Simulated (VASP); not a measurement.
# C: thermal expansion

C, P6_3/mmc (no. 194), 160 atoms in the cell. PBE, molecular dynamics; PAW potentials C (PBE set).

Ensemble: NpT; Forces from: machine-learned force field; Force field trained on: 32 atoms, 3x3x2 mesh; Temperatures (K): 175, 350, 525, 700.

## Input

INCAR.step1:
```
SYSTEM = C
  ML_LMLFF = .True.
  ML_MODE = run
  IBRION = 0
  ISYM = 0
  ML_OUTBLOCK = 10
  TEBEG = 175
  TEEND = 175
  MDALGO = 3
  ISIF = 3
  LANGEVIN_GAMMA = 5
  LANGEVIN_GAMMA_L = 5
  PMASS = 500
  NSW = 15000
  POTIM = 1.0
  RANDOM_SEED = 771973 0 0
```

INCAR.step2, as INCAR.step1 but for:
```
- TEBEG = 175
- TEEND = 175
+ TEBEG = 350
+ TEEND = 350
```

INCAR.step3 to INCAR.step4 change the same tags again: TEBEG = 525, 700; TEEND = 525, 700.

KPOINTS:
```
k-points
0
Gamma
  1 1 1
```

POSCAR.step1:
```
C
1.0
   10.0884000000      0.0000000000      0.0000000000
   -6.3052500000     10.9210133545      0.0000000000
    0.0000000000      0.0000000000      8.2372000000
C
160
Direct
    0.1666666667      0.0666666667      0.4687500000
    0.1666666667      0.0666666667      0.9687500000
    0.1666666667      0.2666666667      0.4687500000
    0.1666666667      0.2666666667      0.9687500000
    0.1666666667      0.4666666667      0.4687500000
    0.1666666667      0.4666666667      0.9687500000
    0.1666666667      0.6666666667      0.4687500000
    0.1666666667      0.6666666667      0.9687500000
    0.1666666667      0.8666666667      0.4687500000
    0.1666666667      0.8666666667      0.9687500000
    0.4166666667      0.0666666667      0.4687500000
    0.4166666667      0.0666666667      0.9687500000
    0.4166666667      0.2666666667      0.4687500000
    0.4166666667      0.2666666667      0.9687500000
    0.4166666667      0.4666666667      0.4687500000
    0.4166666667      0.4666666667      0.9687500000
    0.4166666667      0.6666666667      0.4687500000
    0.4166666667      0.6666666667      0.9687500000
    0.4166666667      0.8666666667      0.4687500000
    0.4166666667      0.8666666667      0.9687500000
    0.6666666667      0.0666666667      0.4687500000
    0.6666666667      0.0666666667      0.9687500000
    0.6666666667      0.2666666667      0.4687500000
    0.6666666667      0.2666666667      0.9687500000
    0.6666666667      0.4666666667      0.4687500000
    0.6666666667      0.4666666667      0.9687500000
    0.6666666667      0.6666666667      0.4687500000
    0.6666666667      0.6666666667      0.9687500000
    0.6666666667      0.8666666667      0.4687500000
    0.6666666667      0.8666666667      0.9687500000
    0.9166666667      0.0666666667      0.4687500000
    0.9166666667      0.0666666667      0.9687500000
    0.9166666667      0.2666666667      0.4687500000
    0.9166666667      0.2666666667      0.9687500000
    0.9166666667      0.4666666667      0.4687500000
    0.9166666667      0.4666666667      0.9687500000
    0.9166666667      0.6666666667      0.4687500000
    0.9166666667      0.6666666667      0.9687500000
    0.9166666667      0.8666666667      0.4687500000
    0.9166666667      0.8666666667      0.9687500000
    0.0833333333      0.1333333333      0.2187500000
    0.0833333333      0.1333333333      0.7187500000
    0.0833333333      0.3333333333      0.2187500000
    0.0833333333      0.3333333333      0.7187500000
    0.0833333333      0.5333333333      0.2187500000
    0.0833333333      0.5333333333      0.7187500000
    0.0833333333      0.7333333333      0.2187500000
    0.0833333333      0.7333333333      0.7187500000
    0.0833333333      0.9333333333      0.2187500000
    0.0833333333      0.9333333333      0.7187500000
    0.3333333333      0.1333333333      0.2187500000
    0.3333333333      0.1333333333      0.7187500000
    0.3333333333      0.3333333333      0.2187500000
    0.3333333333      0.3333333333      0.7187500000
    0.3333333333      0.5333333333      0.2187500000
    0.3333333333      0.5333333333      0.7187500000
    0.3333333333      0.7333333333      0.2187500000
    0.3333333333      0.7333333333      0.7187500000
    0.3333333333      0.9333333333      0.2187500000
    0.3333333333      0.9333333333      0.7187500000
    0.5833333333      0.1333333333      0.2187500000
    0.5833333333      0.1333333333      0.7187500000
    0.5833333333      0.3333333333      0.2187500000
    0.5833333333      0.3333333333      0.7187500000
    0.5833333333      0.5333333333      0.2187500000
    0.5833333333      0.5333333333      0.7187500000
    0.5833333333      0.7333333333      0.2187500000
    0.5833333333      0.7333333333      0.7187500000
    0.5833333333      0.9333333333      0.2187500000
[... 39 lines left out ...]
    0.6666666667      0.8666666667      0.2812500000
    0.6666666667      0.8666666667      0.7812500000
    0.9166666667      0.0666666667      0.2812500000
    0.9166666667      0.0666666667      0.7812500000
    0.9166666667      0.2666666667      0.2812500000
    0.9166666667      0.2666666667      0.7812500000
    0.9166666667      0.4666666667      0.2812500000
    0.9166666667      0.4666666667      0.7812500000
    0.9166666667      0.6666666667      0.2812500000
    0.9166666667      0.6666666667      0.7812500000
    0.9166666667      0.8666666667      0.2812500000
    0.9166666667      0.8666666667      0.7812500000
    0.0833333333      0.1333333333      0.0312500000
    0.0833333333      0.1333333333      0.5312500000
    0.0833333333      0.3333333333      0.0312500000
    0.0833333333      0.3333333333      0.5312500000
    0.0833333333      0.5333333333      0.0312500000
    0.0833333333      0.5333333333      0.5312500000
    0.0833333333      0.7333333333      0.0312500000
    0.0833333333      0.7333333333      0.5312500000
    0.0833333333      0.9333333333      0.0312500000
    0.0833333333      0.9333333333      0.5312500000
    0.3333333333      0.1333333333      0.0312500000
    0.3333333333      0.1333333333      0.5312500000
    0.3333333333      0.3333333333      0.0312500000
    0.3333333333      0.3333333333      0.5312500000
    0.3333333333      0.5333333333      0.0312500000
    0.3333333333      0.5333333333      0.5312500000
    0.3333333333      0.7333333333      0.0312500000
    0.3333333333      0.7333333333      0.5312500000
    0.3333333333      0.9333333333      0.0312500000
    0.3333333333      0.9333333333      0.5312500000
    0.5833333333      0.1333333333      0.0312500000
    0.5833333333      0.1333333333      0.5312500000
    0.5833333333      0.3333333333      0.0312500000
    0.5833333333      0.3333333333      0.5312500000
    0.5833333333      0.5333333333      0.0312500000
    0.5833333333      0.5333333333      0.5312500000
    0.5833333333      0.7333333333      0.0312500000
    0.5833333333      0.7333333333      0.5312500000
    0.5833333333      0.9333333333      0.0312500000
    0.5833333333      0.9333333333      0.5312500000
    0.8333333333      0.1333333333      0.0312500000
    0.8333333333      0.1333333333      0.5312500000
    0.8333333333      0.3333333333      0.0312500000
    0.8333333333      0.3333333333      0.5312500000
    0.8333333333      0.5333333333      0.0312500000
    0.8333333333      0.5333333333      0.5312500000
    0.8333333333      0.7333333333      0.0312500000
    0.8333333333      0.7333333333      0.5312500000
    0.8333333333      0.9333333333      0.0312500000
    0.8333333333      0.9333333333      0.5312500000
```

Commands (each step's output is kept before the next begins):
```
cat potpaw_PBE.64/C/POTCAR > POTCAR
cp ../ML_FF ML_FF
cp INCAR.step1 INCAR
cp POSCAR.step1 POSCAR
mpirun -np 8 vasp_std > vasp.out
cp CONTCAR POSCAR
cp ../ML_FF ML_FF
cp INCAR.step2 INCAR
mpirun -np 8 vasp_std > vasp.out
cp CONTCAR POSCAR
cp ../ML_FF ML_FF
cp INCAR.step3 INCAR
mpirun -np 8 vasp_std > vasp.out
cp CONTCAR POSCAR
cp ../ML_FF ML_FF
cp INCAR.step4 INCAR
mpirun -np 8 vasp_std > vasp.out
```

## Result

- Volume expansion (1/K): 0.0000157
- Heat capacity at constant pressure (kB/atom): 3.09

Averages by temperature:

| Temperature (K) | Volume (Å³/atom) | ± (Å³/atom) | Enthalpy less the first (meV/atom) | Mean square amplitude (Å²) | State |
|---|---|---|---|---|---|
| 175 | 5.736 | 0.001 | 0.0 | 0.0015 | solid |
| 350 | 5.751 | 0.001 | 46.5 | 0.0030 | solid |
| 525 | 5.767 | 0.001 | 93.2 | 0.0046 | solid |
| 700 | 5.784 | 0.002 | 139.5 | 0.0062 | solid |

REPORT:
```
MDALGO =   3
        LANGEVIN_GAMMA =     5.000
      LANGEVIN_GAMMA_L =     5.000
               SCALING =       0
                 CNEXP =     9.000   14.000
                 PMASS =   500.00000
   LATTICE_CONSTRAINTS =   T T T (X,Y,Z) = 9 degree(s) of freedom
           RANDOM_SEED =            771973                0                0

   original number of atomic DOF:        480
   number of independent constraints:      0
   number of active DOF:                 480

  Atomic velocities initialized by STEP_tb

  Lattice velocities initialized by STEP_tb

========================================
         MD step No.      10
========================================

   p_b>      0.000    -11.759     13.555      1.796

   t_b>    700.000    562.543    765.349    566.275

  >Energies
                    E_tot             E_pot             E_kin               EPS                ES
   e_b>   -0.14249696E+04   -0.14369007E+04    0.11931140E+02    0.00000000E+00    0.00000000E+00

           RANDOM_SEED =            771973            10758                0

[... steps left out ...]

========================================
         MD step No.   15000
========================================

   p_b>      0.000    -29.140     16.893    -12.247

   t_b>    700.000    706.685    912.296    710.469

  >Energies
                    E_tot             E_pot             E_kin               EPS                ES
   e_b>   -0.14219698E+04   -0.14369390E+04    0.14969229E+02    0.00000000E+00    0.00000000E+00

           RANDOM_SEED =            771973           670978               14
```

REPORT.step1:
```
MDALGO =   3
        LANGEVIN_GAMMA =     5.000
      LANGEVIN_GAMMA_L =     5.000
               SCALING =       0
                 CNEXP =     9.000   14.000
                 PMASS =   500.00000
   LATTICE_CONSTRAINTS =   T T T (X,Y,Z) = 9 degree(s) of freedom
           RANDOM_SEED =            771973                0                0

   original number of atomic DOF:        480
   number of independent constraints:      0
   number of active DOF:                 480

  Atomic velocities initialized by STEP_tb

  Lattice velocities initialized by STEP_tb

========================================
         MD step No.      10
========================================

   p_b>      0.000     42.284      0.837     43.121

   t_b>    175.000     37.597    523.992     46.549

  >Energies
                    E_tot             E_pot             E_kin               EPS                ES
   e_b>   -0.14461208E+04   -0.14471015E+04    0.98076384E+00    0.00000000E+00    0.00000000E+00

           RANDOM_SEED =            771973            10758                0

[... steps left out ...]

========================================
         MD step No.   15000
========================================

   p_b>      0.000     -9.729      4.462     -5.267

   t_b>    175.000    183.895    246.585    185.049

  >Energies
                    E_tot             E_pot             E_kin               EPS                ES
   e_b>   -0.14435304E+04   -0.14474293E+04    0.38988906E+01    0.00000000E+00    0.00000000E+00

           RANDOM_SEED =            771973           670978               14
```

REPORT.step2:
```
MDALGO =   3
        LANGEVIN_GAMMA =     5.000
      LANGEVIN_GAMMA_L =     5.000
               SCALING =       0
                 CNEXP =     9.000   14.000
                 PMASS =   500.00000
   LATTICE_CONSTRAINTS =   T T T (X,Y,Z) = 9 degree(s) of freedom
           RANDOM_SEED =            771973                0                0

   original number of atomic DOF:        480
   number of independent constraints:      0
   number of active DOF:                 480

  Atomic velocities initialized by STEP_tb

  Lattice velocities initialized by STEP_tb

========================================
         MD step No.      10
========================================

   p_b>      0.000     -0.809      4.921      4.112

   t_b>    350.000    204.822    363.751    207.747

  >Energies
                    E_tot             E_pot             E_kin               EPS                ES
   e_b>   -0.14398426E+04   -0.14442197E+04    0.43771213E+01    0.00000000E+00    0.00000000E+00

           RANDOM_SEED =            771973            10758                0

[... steps left out ...]

========================================
         MD step No.   15000
========================================

   p_b>      0.000    -16.559      8.886     -7.673

   t_b>    350.000    369.047    474.508    370.988

  >Energies
                    E_tot             E_pot             E_kin               EPS                ES
   e_b>   -0.14359197E+04   -0.14437362E+04    0.78165244E+01    0.00000000E+00    0.00000000E+00

           RANDOM_SEED =            771973           670978               14
```

REPORT.step3:
```
MDALGO =   3
        LANGEVIN_GAMMA =     5.000
      LANGEVIN_GAMMA_L =     5.000
               SCALING =       0
                 CNEXP =     9.000   14.000
                 PMASS =   500.00000
   LATTICE_CONSTRAINTS =   T T T (X,Y,Z) = 9 degree(s) of freedom
           RANDOM_SEED =            771973                0                0

   original number of atomic DOF:        480
   number of independent constraints:      0
   number of active DOF:                 480

  Atomic velocities initialized by STEP_tb

  Lattice velocities initialized by STEP_tb

========================================
         MD step No.      10
========================================

   p_b>      0.000     -6.148      9.202      3.054

   t_b>    525.000    381.364    558.681    384.627

  >Energies
                    E_tot             E_pot             E_kin               EPS                ES
   e_b>   -0.14324447E+04   -0.14405486E+04    0.81039021E+01    0.00000000E+00    0.00000000E+00

           RANDOM_SEED =            771973            10758                0

[... steps left out ...]

========================================
         MD step No.   15000
========================================

   p_b>      0.000    -22.221     12.936     -9.284

   t_b>    525.000    539.114    697.631    542.031

  >Energies
                    E_tot             E_pot             E_kin               EPS                ES
   e_b>   -0.14285066E+04   -0.14399270E+04    0.11420336E+02    0.00000000E+00    0.00000000E+00

           RANDOM_SEED =            771973           670978               14
```

OSZICAR:
```
10 T=   566. E= -.14249696E+04 F= -.14369007E+04 E0= -.14369007E+04  EK= 0.11931E+02 SP= 0.00E+00 SK= 0.00E+00
     20 T=   619. E= -.14243780E+04 F= -.14374247E+04 E0= -.14374247E+04  EK= 0.13047E+02 SP= 0.00E+00 SK= 0.00E+00
     30 T=   618. E= -.14246105E+04 F= -.14376333E+04 E0= -.14376333E+04  EK= 0.13023E+02 SP= 0.00E+00 SK= 0.00E+00
     40 T=   618. E= -.14243574E+04 F= -.14373705E+04 E0= -.14373705E+04  EK= 0.13013E+02 SP= 0.00E+00 SK= 0.00E+00
     50 T=   648. E= -.14235304E+04 F= -.14371889E+04 E0= -.14371889E+04  EK= 0.13658E+02 SP= 0.00E+00 SK= 0.00E+00
     60 T=   621. E= -.14231315E+04 F= -.14362141E+04 E0= -.14362141E+04  EK= 0.13083E+02 SP= 0.00E+00 SK= 0.00E+00
     70 T=   630. E= -.14237716E+04 F= -.14370548E+04 E0= -.14370548E+04  EK= 0.13283E+02 SP= 0.00E+00 SK= 0.00E+00
     80 T=   650. E= -.14241147E+04 F= -.14378081E+04 E0= -.14378081E+04  EK= 0.13693E+02 SP= 0.00E+00 SK= 0.00E+00
     90 T=   584. E= -.14243830E+04 F= -.14366880E+04 E0= -.14366880E+04  EK= 0.12305E+02 SP= 0.00E+00 SK= 0.00E+00
    100 T=   661. E= -.14246529E+04 F= -.14385737E+04 E0= -.14385737E+04  EK= 0.13921E+02 SP= 0.00E+00 SK= 0.00E+00
[... left out ...]
  12690 T=   684. E= -.14212181E+04 F= -.14356228E+04 E0= -.14356228E+04  EK= 0.14405E+02 SP= 0.00E+00 SK= 0.00E+00
  13080 T=   645. E= -.14214712E+04 F= -.14350512E+04 E0= -.14350512E+04  EK= 0.13580E+02 SP= 0.00E+00 SK= 0.00E+00
  13460 T=   735. E= -.14199733E+04 F= -.14354538E+04 E0= -.14354538E+04  EK= 0.15481E+02 SP= 0.00E+00 SK= 0.00E+00
  13850 T=   711. E= -.14195025E+04 F= -.14344814E+04 E0= -.14344814E+04  EK= 0.14979E+02 SP= 0.00E+00 SK= 0.00E+00
  14230 T=   656. E= -.14234298E+04 F= -.14372489E+04 E0= -.14372489E+04  EK= 0.13819E+02 SP= 0.00E+00 SK= 0.00E+00
  14620 T=   706. E= -.14223716E+04 F= -.14372567E+04 E0= -.14372567E+04  EK= 0.14885E+02 SP= 0.00E+00 SK= 0.00E+00
  15000 T=   710. E= -.14219698E+04 F= -.14369390E+04 E0= -.14369390E+04  EK= 0.14969E+02 SP= 0.00E+00 SK= 0.00E+00
```

OSZICAR.step1:
```
10 T=    47. E= -.14461208E+04 F= -.14471015E+04 E0= -.14471015E+04  EK= 0.98076E+00 SP= 0.00E+00 SK= 0.00E+00
     20 T=   111. E= -.14458979E+04 F= -.14482319E+04 E0= -.14482319E+04  EK= 0.23339E+01 SP= 0.00E+00 SK= 0.00E+00
     30 T=   166. E= -.14459101E+04 F= -.14493983E+04 E0= -.14493983E+04  EK= 0.34883E+01 SP= 0.00E+00 SK= 0.00E+00
     40 T=   133. E= -.14457908E+04 F= -.14485833E+04 E0= -.14485833E+04  EK= 0.27924E+01 SP= 0.00E+00 SK= 0.00E+00
     50 T=   123. E= -.14456951E+04 F= -.14482950E+04 E0= -.14482950E+04  EK= 0.25999E+01 SP= 0.00E+00 SK= 0.00E+00
     60 T=   110. E= -.14455820E+04 F= -.14478906E+04 E0= -.14478906E+04  EK= 0.23085E+01 SP= 0.00E+00 SK= 0.00E+00
     70 T=   121. E= -.14455190E+04 F= -.14480613E+04 E0= -.14480613E+04  EK= 0.25423E+01 SP= 0.00E+00 SK= 0.00E+00
     80 T=   120. E= -.14453746E+04 F= -.14479132E+04 E0= -.14479132E+04  EK= 0.25385E+01 SP= 0.00E+00 SK= 0.00E+00
     90 T=   122. E= -.14454572E+04 F= -.14480226E+04 E0= -.14480226E+04  EK= 0.25654E+01 SP= 0.00E+00 SK= 0.00E+00
    100 T=   144. E= -.14454990E+04 F= -.14485310E+04 E0= -.14485310E+04  EK= 0.30319E+01 SP= 0.00E+00 SK= 0.00E+00
[... left out ...]
  12690 T=   180. E= -.14433391E+04 F= -.14471348E+04 E0= -.14471348E+04  EK= 0.37957E+01 SP= 0.00E+00 SK= 0.00E+00
  13080 T=   172. E= -.14436672E+04 F= -.14472832E+04 E0= -.14472832E+04  EK= 0.36160E+01 SP= 0.00E+00 SK= 0.00E+00
  13460 T=   161. E= -.14435126E+04 F= -.14469149E+04 E0= -.14469149E+04  EK= 0.34023E+01 SP= 0.00E+00 SK= 0.00E+00
  13850 T=   196. E= -.14432453E+04 F= -.14473661E+04 E0= -.14473661E+04  EK= 0.41208E+01 SP= 0.00E+00 SK= 0.00E+00
  14230 T=   169. E= -.14439125E+04 F= -.14474791E+04 E0= -.14474791E+04  EK= 0.35666E+01 SP= 0.00E+00 SK= 0.00E+00
  14620 T=   175. E= -.14435849E+04 F= -.14472804E+04 E0= -.14472804E+04  EK= 0.36955E+01 SP= 0.00E+00 SK= 0.00E+00
  15000 T=   185. E= -.14435304E+04 F= -.14474293E+04 E0= -.14474293E+04  EK= 0.38989E+01 SP= 0.00E+00 SK= 0.00E+00
```

OSZICAR.step2:
```
10 T=   208. E= -.14398426E+04 F= -.14442197E+04 E0= -.14442197E+04  EK= 0.43771E+01 SP= 0.00E+00 SK= 0.00E+00
     20 T=   269. E= -.14394832E+04 F= -.14451468E+04 E0= -.14451468E+04  EK= 0.56636E+01 SP= 0.00E+00 SK= 0.00E+00
     30 T=   290. E= -.14395733E+04 F= -.14456935E+04 E0= -.14456935E+04  EK= 0.61201E+01 SP= 0.00E+00 SK= 0.00E+00
     40 T=   261. E= -.14393791E+04 F= -.14448754E+04 E0= -.14448754E+04  EK= 0.54963E+01 SP= 0.00E+00 SK= 0.00E+00
     50 T=   281. E= -.14390052E+04 F= -.14449317E+04 E0= -.14449317E+04  EK= 0.59264E+01 SP= 0.00E+00 SK= 0.00E+00
     60 T=   274. E= -.14387487E+04 F= -.14445169E+04 E0= -.14445169E+04  EK= 0.57682E+01 SP= 0.00E+00 SK= 0.00E+00
     70 T=   285. E= -.14389450E+04 F= -.14449583E+04 E0= -.14449583E+04  EK= 0.60133E+01 SP= 0.00E+00 SK= 0.00E+00
     80 T=   291. E= -.14389105E+04 F= -.14450484E+04 E0= -.14450484E+04  EK= 0.61379E+01 SP= 0.00E+00 SK= 0.00E+00
     90 T=   262. E= -.14390482E+04 F= -.14445701E+04 E0= -.14445701E+04  EK= 0.55219E+01 SP= 0.00E+00 SK= 0.00E+00
    100 T=   302. E= -.14389680E+04 F= -.14453343E+04 E0= -.14453343E+04  EK= 0.63663E+01 SP= 0.00E+00 SK= 0.00E+00
[... left out ...]
  12690 T=   358. E= -.14357068E+04 F= -.14432503E+04 E0= -.14432503E+04  EK= 0.75435E+01 SP= 0.00E+00 SK= 0.00E+00
  13080 T=   331. E= -.14360696E+04 F= -.14430420E+04 E0= -.14430420E+04  EK= 0.69724E+01 SP= 0.00E+00 SK= 0.00E+00
  13460 T=   336. E= -.14357387E+04 F= -.14428078E+04 E0= -.14428078E+04  EK= 0.70691E+01 SP= 0.00E+00 SK= 0.00E+00
  13850 T=   397. E= -.14352697E+04 F= -.14436359E+04 E0= -.14436359E+04  EK= 0.83663E+01 SP= 0.00E+00 SK= 0.00E+00
  14230 T=   338. E= -.14368795E+04 F= -.14439908E+04 E0= -.14439908E+04  EK= 0.71113E+01 SP= 0.00E+00 SK= 0.00E+00
  14620 T=   363. E= -.14361487E+04 F= -.14437936E+04 E0= -.14437936E+04  EK= 0.76450E+01 SP= 0.00E+00 SK= 0.00E+00
  15000 T=   371. E= -.14359197E+04 F= -.14437362E+04 E0= -.14437362E+04  EK= 0.78165E+01 SP= 0.00E+00 SK= 0.00E+00
```

OSZICAR.step3:
```
10 T=   385. E= -.14324447E+04 F= -.14405486E+04 E0= -.14405486E+04  EK= 0.81039E+01 SP= 0.00E+00 SK= 0.00E+00
     20 T=   450. E= -.14319398E+04 F= -.14414282E+04 E0= -.14414282E+04  EK= 0.94884E+01 SP= 0.00E+00 SK= 0.00E+00
     30 T=   456. E= -.14321218E+04 F= -.14417315E+04 E0= -.14417315E+04  EK= 0.96097E+01 SP= 0.00E+00 SK= 0.00E+00
     40 T=   431. E= -.14319328E+04 F= -.14410232E+04 E0= -.14410232E+04  EK= 0.90904E+01 SP= 0.00E+00 SK= 0.00E+00
     50 T=   469. E= -.14313062E+04 F= -.14411776E+04 E0= -.14411776E+04  EK= 0.98714E+01 SP= 0.00E+00 SK= 0.00E+00
     60 T=   452. E= -.14309612E+04 F= -.14404762E+04 E0= -.14404762E+04  EK= 0.95150E+01 SP= 0.00E+00 SK= 0.00E+00
     70 T=   452. E= -.14314039E+04 F= -.14409332E+04 E0= -.14409332E+04  EK= 0.95294E+01 SP= 0.00E+00 SK= 0.00E+00
     80 T=   469. E= -.14315523E+04 F= -.14414362E+04 E0= -.14414362E+04  EK= 0.98840E+01 SP= 0.00E+00 SK= 0.00E+00
     90 T=   427. E= -.14317941E+04 F= -.14407836E+04 E0= -.14407836E+04  EK= 0.89895E+01 SP= 0.00E+00 SK= 0.00E+00
    100 T=   479. E= -.14318201E+04 F= -.14419025E+04 E0= -.14419025E+04  EK= 0.10082E+02 SP= 0.00E+00 SK= 0.00E+00
[... left out ...]
  12690 T=   540. E= -.14282189E+04 F= -.14396001E+04 E0= -.14396001E+04  EK= 0.11381E+02 SP= 0.00E+00 SK= 0.00E+00
  13080 T=   484. E= -.14285694E+04 F= -.14387596E+04 E0= -.14387596E+04  EK= 0.10190E+02 SP= 0.00E+00 SK= 0.00E+00
  13460 T=   535. E= -.14276611E+04 F= -.14389251E+04 E0= -.14389251E+04  EK= 0.11264E+02 SP= 0.00E+00 SK= 0.00E+00
  13850 T=   580. E= -.14271931E+04 F= -.14394220E+04 E0= -.14394220E+04  EK= 0.12229E+02 SP= 0.00E+00 SK= 0.00E+00
  14230 T=   511. E= -.14301528E+04 F= -.14409243E+04 E0= -.14409243E+04  EK= 0.10771E+02 SP= 0.00E+00 SK= 0.00E+00
  14620 T=   540. E= -.14289282E+04 F= -.14403088E+04 E0= -.14403088E+04  EK= 0.11381E+02 SP= 0.00E+00 SK= 0.00E+00
  15000 T=   542. E= -.14285066E+04 F= -.14399270E+04 E0= -.14399270E+04  EK= 0.11420E+02 SP= 0.00E+00 SK= 0.00E+00
```

Limits: the forces come from a machine-learned force field (ML_FF) trained on 32 atoms, 3x3x2 mesh in a run that isn't shown, not from a calculation at each step; the nuclei move classically, so the heat capacity stays near 3 kB and the expansion is too large well below the Debye temperature.

VASP 6.6.1 took 904 s on 8 cores (Intel Xeon Platinum 8488C (Sapphire Rapids)), a shared host.
